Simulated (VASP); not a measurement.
# Rb6As2F11 (a cell with a defect) in VASP: a series of runs

Runs on Rb6As2F11 (a cell with a defect). Level: PBE+D3(BJ). Tasks: single point.

Everything below comes from runs of VASP 6.6.1. Logs are shortened: lines on timing, memory, paths and dates and some standing lists are left out, and cuts for length are marked.

### 1 Starting point

The cell holds a defect, 19 atoms: a = 9.051 Å, b = 9.015 Å, c = 8.928 Å, α = 77.32°, β = 77.18°, γ = 77.26°.

### 2 Single point, PBE+D3(BJ)

Input file INCAR:

```
SYSTEM = Rb6As2F11
PREC     = Accurate       ! precision mode
ENCUT    = 520            ! plane-wave cutoff, eV
EDIFF    = 1E-6           ! SCF threshold, eV
ISMEAR   = -1             ! smearing method
SIGMA    = 0.05           ! smearing width, eV
LREAL    = Auto         
LASPH    = .True.         ! aspherical terms in the spheres
NELM     = 100            ! most SCF steps
ALGO     = Normal         ! electronic algorithm
ISIF     = 2              ! what is computed and relaxed
LWAVE    = .False.        ! write WAVECAR
LCHARG   = .False.        ! write CHGCAR
GGA      = PE             ! functional
IVDW     = 12             ! dispersion correction
NBANDS   = 86             ! bands
```

Input file KPOINTS:

```
regular mesh
0
Gamma
  1 1 1
  0 0 0
```

Input file POSCAR:

```
Rb6As2F11
1.0
   -3.2022850000      5.0842190000      6.7691670000
    5.6342910000     -1.9246210000      6.7691670000
    5.5298650000      7.0088400000      0.0000000000
Rb As F
6 2 11
Direct
    0.2468323339      0.2839124387      0.7312442858
    0.2100999517      0.7700649637      0.2634657139
    0.7000786143      0.2637327380      0.2901525179
    0.7549420318      0.7703268824      0.2619401602
    0.8069120878      0.1985439750      0.7244856689
    0.2626692177      0.7274526097      0.7421631457
    0.0011917221     -0.0372670619      0.0005587307
    0.5090989186      0.5230960324      0.4938465158
    0.0262651659      0.7061292336     -0.0022837879
    0.5088677938      0.7212244761      0.5318124635
    0.7098495518      0.0284539942      0.0101489799
    0.7447729372      0.4737226325      0.4744933268
    0.0840970680      0.0465393899      0.6721658329
    0.4835412206      0.4683041098      0.7173909610
    0.5023247302      0.2560994600      0.5228062649
    1.0162714132      0.1567828193      1.0593623307
    0.2644443229      0.5728817469      0.5168740319
    0.2191546036      0.9457450067      0.9590275568
    0.5126832221      0.6511084232      0.2532292313
```

Potentials or basis: VASP PAW PBE potentials, release 64 (Rb_sv, As, F).

On the command line:

```
cat potpaw_PBE.64/Rb_sv/POTCAR potpaw_PBE.64/As/POTCAR potpaw_PBE.64/F/POTCAR > POTCAR
mpirun -np 1 vasp_gam > vasp.out
```

OUTCAR:

```text
SYSTEM = Rb6As2F11
   PREC = Accurate
   ENCUT = 520
   EDIFF = 1E-6
   ISMEAR = -1
   LREAL = Auto
   LASPH = .True.
   NELM = 100
   ISIF = 2
   GGA = PE
   IVDW = 12
 IVDW          = 12

 ion  position               nearest neighbor table
   1  0.247  0.284  0.731-  15 2.63  17 2.89  14 2.95  13 3.04  18 3.30  16 3.33   8 3.58   6 4.06
                             7 4.06   5 4.23   5 4.95   6 4.97   3 5.02   2 5.36
   2  0.210  0.770  0.263-  17 2.62  19 2.70  18 2.82   7 3.29   9 3.39   8 3.78  16 3.81   4 4.12
                             6 4.33   6 4.66   4 4.93   1 5.36   3 5.62   3 5.66
   3  0.700  0.264  0.290-  15 2.42  12 2.91  16 3.23   8 3.23  19 3.51  11 3.59   5 4.09   7 4.26
                             4 4.42   4 4.65   1 5.02   5 5.07   2 5.62   2 5.66
   4  0.755  0.770  0.262-  19 2.67  11 2.89  10 2.92  12 2.93   9 3.05   7 3.32   8 3.51   2 4.12
                             3 4.42   3 4.65   2 4.93   5 5.46   6 5.47   6 5.77
   5  0.807  0.199  0.724-  13 2.58  11 2.74  12 2.99  14 3.37   7 3.41  15 3.50  16 3.79   8 4.05
                             3 4.09   1 4.23   1 4.95   3 5.07   6 5.23   4 5.46
   6  0.263  0.727  0.742-  10 2.57  17 2.68  14 2.73   9 2.76  18 2.96  13 2.98   8 3.33   7 3.60
                             1 4.06   2 4.33   2 4.66   1 4.97   5 5.23   4 5.47   4 5.77
   7  0.001  0.963  0.001-  18 1.90  16 1.97   9 2.28   2 3.29   4 3.32   5 3.41   6 3.60   1 4.06
                             3 4.26
   8  0.509  0.523  0.494-  10 1.89  14 1.92  12 2.06  17 2.13  19 2.20  15 2.38   3 3.23   6 3.33
                             4 3.51   1 3.58   2 3.78   5 4.05
   9  0.026  0.706  0.998-   7 2.28   6 2.76   4 3.05   2 3.39
  10  0.509  0.721  0.532-   8 1.89   6 2.57   4 2.92
  11  0.710  0.028  0.010-   5 2.74   4 2.89   3 3.59
  12  0.745  0.474  0.474-   8 2.06   3 2.91   4 2.93   5 2.99
  13  0.084  0.047  0.672-   5 2.58   6 2.98   1 3.04
  14  0.484  0.468  0.717-   8 1.92   6 2.73   1 2.95   5 3.37
  15  0.502  0.256  0.523-   8 2.38   3 2.42   1 2.63   5 3.50
  16  0.016  0.157  0.059-   7 1.97   3 3.23   1 3.33   5 3.79   2 3.81
  17  0.264  0.573  0.517-   8 2.13   2 2.62   6 2.68   1 2.89
  18  0.219  0.946  0.959-   7 1.90   2 2.82   6 2.96   1 3.30
  19  0.513  0.651  0.253-   8 2.20   4 2.67   2 2.70   3 3.51

  LATTYP: Found a triclinic cell.
 ALAT       =     9.0512725036
 B/A-ratio  =     1.2460891986
 C/A-ratio  =     0.9863438968
 COS(alpha) =     0.0025698638
 COS(beta)  =     0.2218412901
 COS(gamma) =     0.6262502673

  Lattice vectors:

 A1 = (   3.2022850000,  -5.0842190000,  -6.7691670000)
 A2 = (   8.8365760000,  -7.0088400000,   0.0000000000)
 A3 = (  -5.5298650000,  -7.0088400000,   0.0000000000)

Analysis of symmetry for initial positions (statically):
=====================================================================
 Subroutine PRICEL returns:
 Original cell was already a primitive cell.

 Routine SETGRP: Setting up the symmetry group for a
[... 143 lines left out ...]
   EMIN   =  10.00;   EMAX   =-10.00  energy-range for DOS
   EFERMI =   0.00;   METHOD = LEGACY
   ISMEAR =    -1;   SIGMA  =   0.05  broadening in eV -4-tet -1-fermi 0-gaus
   EFERMI_NEDOS =   21; number of points for ismear=-14 and -15
   IALGO  =     38    algorithm
   IMIX   =      4    mixing-type and parameters
     AMIX     =   0.40;   BMIX     =  1.00
     AMIX_MAG =   1.60;   BMIX_MAG =  1.00
  volume/ion in A,a.u.               =      35.87       242.09
  Fermi-wavevector in a.u.,A,eV,Ry     =   0.968213  1.829658 12.754603  0.937437
  Thomas-Fermi vector in A             =   2.098164
   LORBIT       =      0    0 simple, 1 ext, 2 COOP (PROOUT), +10 PAW based schemes
   GGA     = PE    functional components
   LHFCALC =     F    Hartree Fock is set to
   AEXX    =    0.0000 exact exchange contribution
   IVDW    =    12    specifies the selected vdW correction
   LEPSILON=     F    determine dielectric tensor
   LRPA    =     F    only Hartree local field effects (RPA)
 non-spin polarized calculation
  energy-cutoff  :      520.00
  volume of cell :      681.60
 maximum number of plane-waves:      9163
 NGX is ok and might be reduce to    70
   NGX = 33   NGY = 33   NGZ = 33

 number of electron     141.0000023 magnetization

 Free energy of the ion-electron system (eV)
  ---------------------------------------------------
  ext. energy  EPLUGINS =         0.00000000
  ---------------------------------------------------
  free energy    TOTEN  =       -77.55750413 eV

  energy without entropy =      -77.48818941  energy(sigma->0) =      -77.52284677

 E-fermi :  -0.9271     XC(G=0):  -5.6897

 val. band max:       -0.9271239725   @ k =   0.0000   0.0000   0.0000
 cond. band min:       0.9775969079   @ k =   0.0000   0.0000   0.0000
 fundamental gap:      1.9047208804
 Fermi energy:        -0.9271239725

 k-point     1 :       0.0000    0.0000    0.0000
  band No.  band energies     occupation
      1     -28.2283      2.00000
      2     -28.0458      2.00000
      3     -27.7610      2.00000
      4     -27.6551      2.00000
      5     -27.5004      2.00000
      6     -27.1665      2.00000
[... 74 lines left out ...]
     81       3.2840      0.00000
     82       3.3866      0.00000
 [bands above 82 left out]

------------------------ aborting loop because EDIFF is reached ----------------------------------------

 Edisp (eV)   -1.45871

 E8    (eV) :    -0.6767

  FORCE on cell =-STRESS in cart. coord.  units (eV):
  Direction    XX          YY          ZZ          XY          YZ          ZX
  --------------------------------------------------------------------------------------
  -------------------------------------------------------------------------------------
  Total       0.85650    -2.24228    -3.35370     0.89905    -1.06465    -2.13231
  in kB       2.01331    -5.27071    -7.88322     2.11331    -2.50258    -5.01221
  external pressure =       -3.71 kB  Pullay stress =        0.00 kB

 VOLUME and BASIS-vectors are now :
 -----------------------------------------------------------------------------
  energy-cutoff  :      520.00
  volume of cell :      681.60
      direct lattice vectors                 reciprocal lattice vectors
    -3.202285000  5.084219000  6.769167000    -0.069606662  0.054918566  0.073551386
     5.634291000 -1.924621000  6.769167000     0.069606662 -0.054918566  0.074177279
     5.529865000  7.008840000  0.000000000     0.069606662  0.087758396 -0.032985231

 POSITION                                       TOTAL-FORCE (eV/Angst)
 -----------------------------------------------------------------------------------
      4.85290      5.83370      3.59270        -0.162639      0.168630     -0.537735
      5.12290      1.43270      6.63490        -0.244338      0.113909      0.285998
      0.84860      5.08540      6.52420        -1.070799     -0.468416      0.405796
      3.37120      4.19160     10.32480        -0.125325     -0.377242     -0.145455
      2.54100      8.79820      6.80610         0.297963     -0.242648     -0.294655
      7.36160      5.13710      6.70230         1.263605     -0.063581     -0.004282
[... 11 lines left out ...]
      9.93010      6.01570      7.88540        -0.179298      0.130949     -0.449941
      3.42710      3.12830      7.87790        -0.208070      0.194464     -0.187259
 -----------------------------------------------------------------------------------
    total drift:                                0.008837      0.004809      0.009155

  FREE ENERGIE OF THE ION-ELECTRON SYSTEM (eV)
  ---------------------------------------------------
  free  energy   TOTEN  =       -79.0162165979 eV

  energy  without entropy=      -78.9469018799  energy(sigma->0) =      -78.98155924
```

OSZICAR:

```text
N       E                     dE             d eps       ncg     rms          rms(c)
DAV:   1     0.164400746884E+04    0.16440E+04   -0.71117E+04   172   0.147E+03
DAV:   2     0.122342210042E+03   -0.15217E+04   -0.14814E+04   258   0.350E+02
DAV:   3    -0.829306392302E+02   -0.20527E+03   -0.20390E+03   200   0.139E+02
DAV:   4    -0.911784594700E+02   -0.82478E+01   -0.82025E+01   224   0.260E+01
DAV:   5    -0.914149026096E+02   -0.23644E+00   -0.23619E+00   256   0.417E+00    0.208E+01
DAV:   6    -0.781230376233E+02    0.13292E+02   -0.54024E+01   200   0.303E+01    0.101E+01
DAV:   7    -0.779641337459E+02    0.15890E+00   -0.58959E+00   192   0.869E+00    0.614E+00
DAV:   8    -0.775962559707E+02    0.36788E+00   -0.10099E+00   208   0.403E+00    0.198E+00
DAV:   9    -0.775070580196E+02    0.89198E-01   -0.25857E-01   200   0.189E+00    0.657E-01
DAV:  10    -0.775264656167E+02   -0.19408E-01   -0.71969E-02   184   0.848E-01    0.393E-01
DAV:  11    -0.775460847205E+02   -0.19619E-01   -0.18706E-02   184   0.559E-01    0.198E-01
DAV:  12    -0.775549585203E+02   -0.88738E-02   -0.70171E-03   172   0.323E-01    0.108E-01
DAV:  13    -0.775565309845E+02   -0.15725E-02   -0.15374E-03   232   0.167E-01    0.673E-02
DAV:  14    -0.775574183730E+02   -0.88739E-03   -0.48634E-04   172   0.975E-02    0.381E-02
DAV:  15    -0.775575072863E+02   -0.88913E-04   -0.14617E-04   200   0.545E-02    0.169E-02
DAV:  16    -0.775575064218E+02    0.86457E-06   -0.35586E-05   200   0.254E-02    0.649E-03
DAV:  17    -0.775575045086E+02    0.19131E-05   -0.82541E-06   176   0.118E-02    0.289E-03
DAV:  18    -0.775575041315E+02    0.37711E-06   -0.12344E-06   128   0.487E-03
   1 F= -.79016217E+02 E0= -.78981559E+02  d E =-.693147E-01
```

Wall time 3.2 min (1 thread of Intel Xeon Platinum 8559C (Emerald Rapids), shared host); peak memory 0.63 GiB.

Results:

```yaml
Free_energy: -79.0162 eV
Pressure: -0.4 GPa
Largest_force: 1.265 eV/Å
Band_gap_on_the_k_mesh: none (metal or under the smearing width)
Dispersion_energy_per_atom: -0.077 eV
```

Forces in eV/Å, atoms in the order of the input:
```
Rb  -0.163  0.169 -0.538
Rb  -0.244  0.114  0.286
Rb  -1.071 -0.468  0.406
Rb  -0.125 -0.377 -0.145
Rb   0.298 -0.243 -0.295
Rb   1.264 -0.064 -0.004
As   0.014 -0.257  0.288
As   0.097  0.043  0.018
F    0.612  0.045  0.577
F   -0.425 -0.150  0.335
F   -0.050  0.664  0.533
F    0.012 -0.156 -0.087
F   -0.011  0.112  0.100
F   -0.141  0.092 -0.146
F    0.229  0.255 -0.163
F    0.105 -0.413 -0.451
F   -0.014  0.308 -0.075
F   -0.179  0.131 -0.450
F   -0.208  0.194 -0.187
```

Stress tensor (GPa, compression positive):
```
 0.20  0.21 -0.50
 0.21 -0.53 -0.25
-0.50 -0.25 -0.79
```

Levels at points of the mesh, in eV from the Fermi level:
| k point | band 68 | band 69 | band 70 | band 71 | band 72 | band 73 |
| --- | --- | --- | --- | --- | --- | --- |
| (0.00, 0.00, 0.00) | -2.55 | -2.37 | -2.10 | 0.00 | 1.90 | 2.50 |

Caveat: an odd number of electrons without spin polarisation forces a metal; a magnetic or distorted state may lie lower.

[end of part 1 of 2]
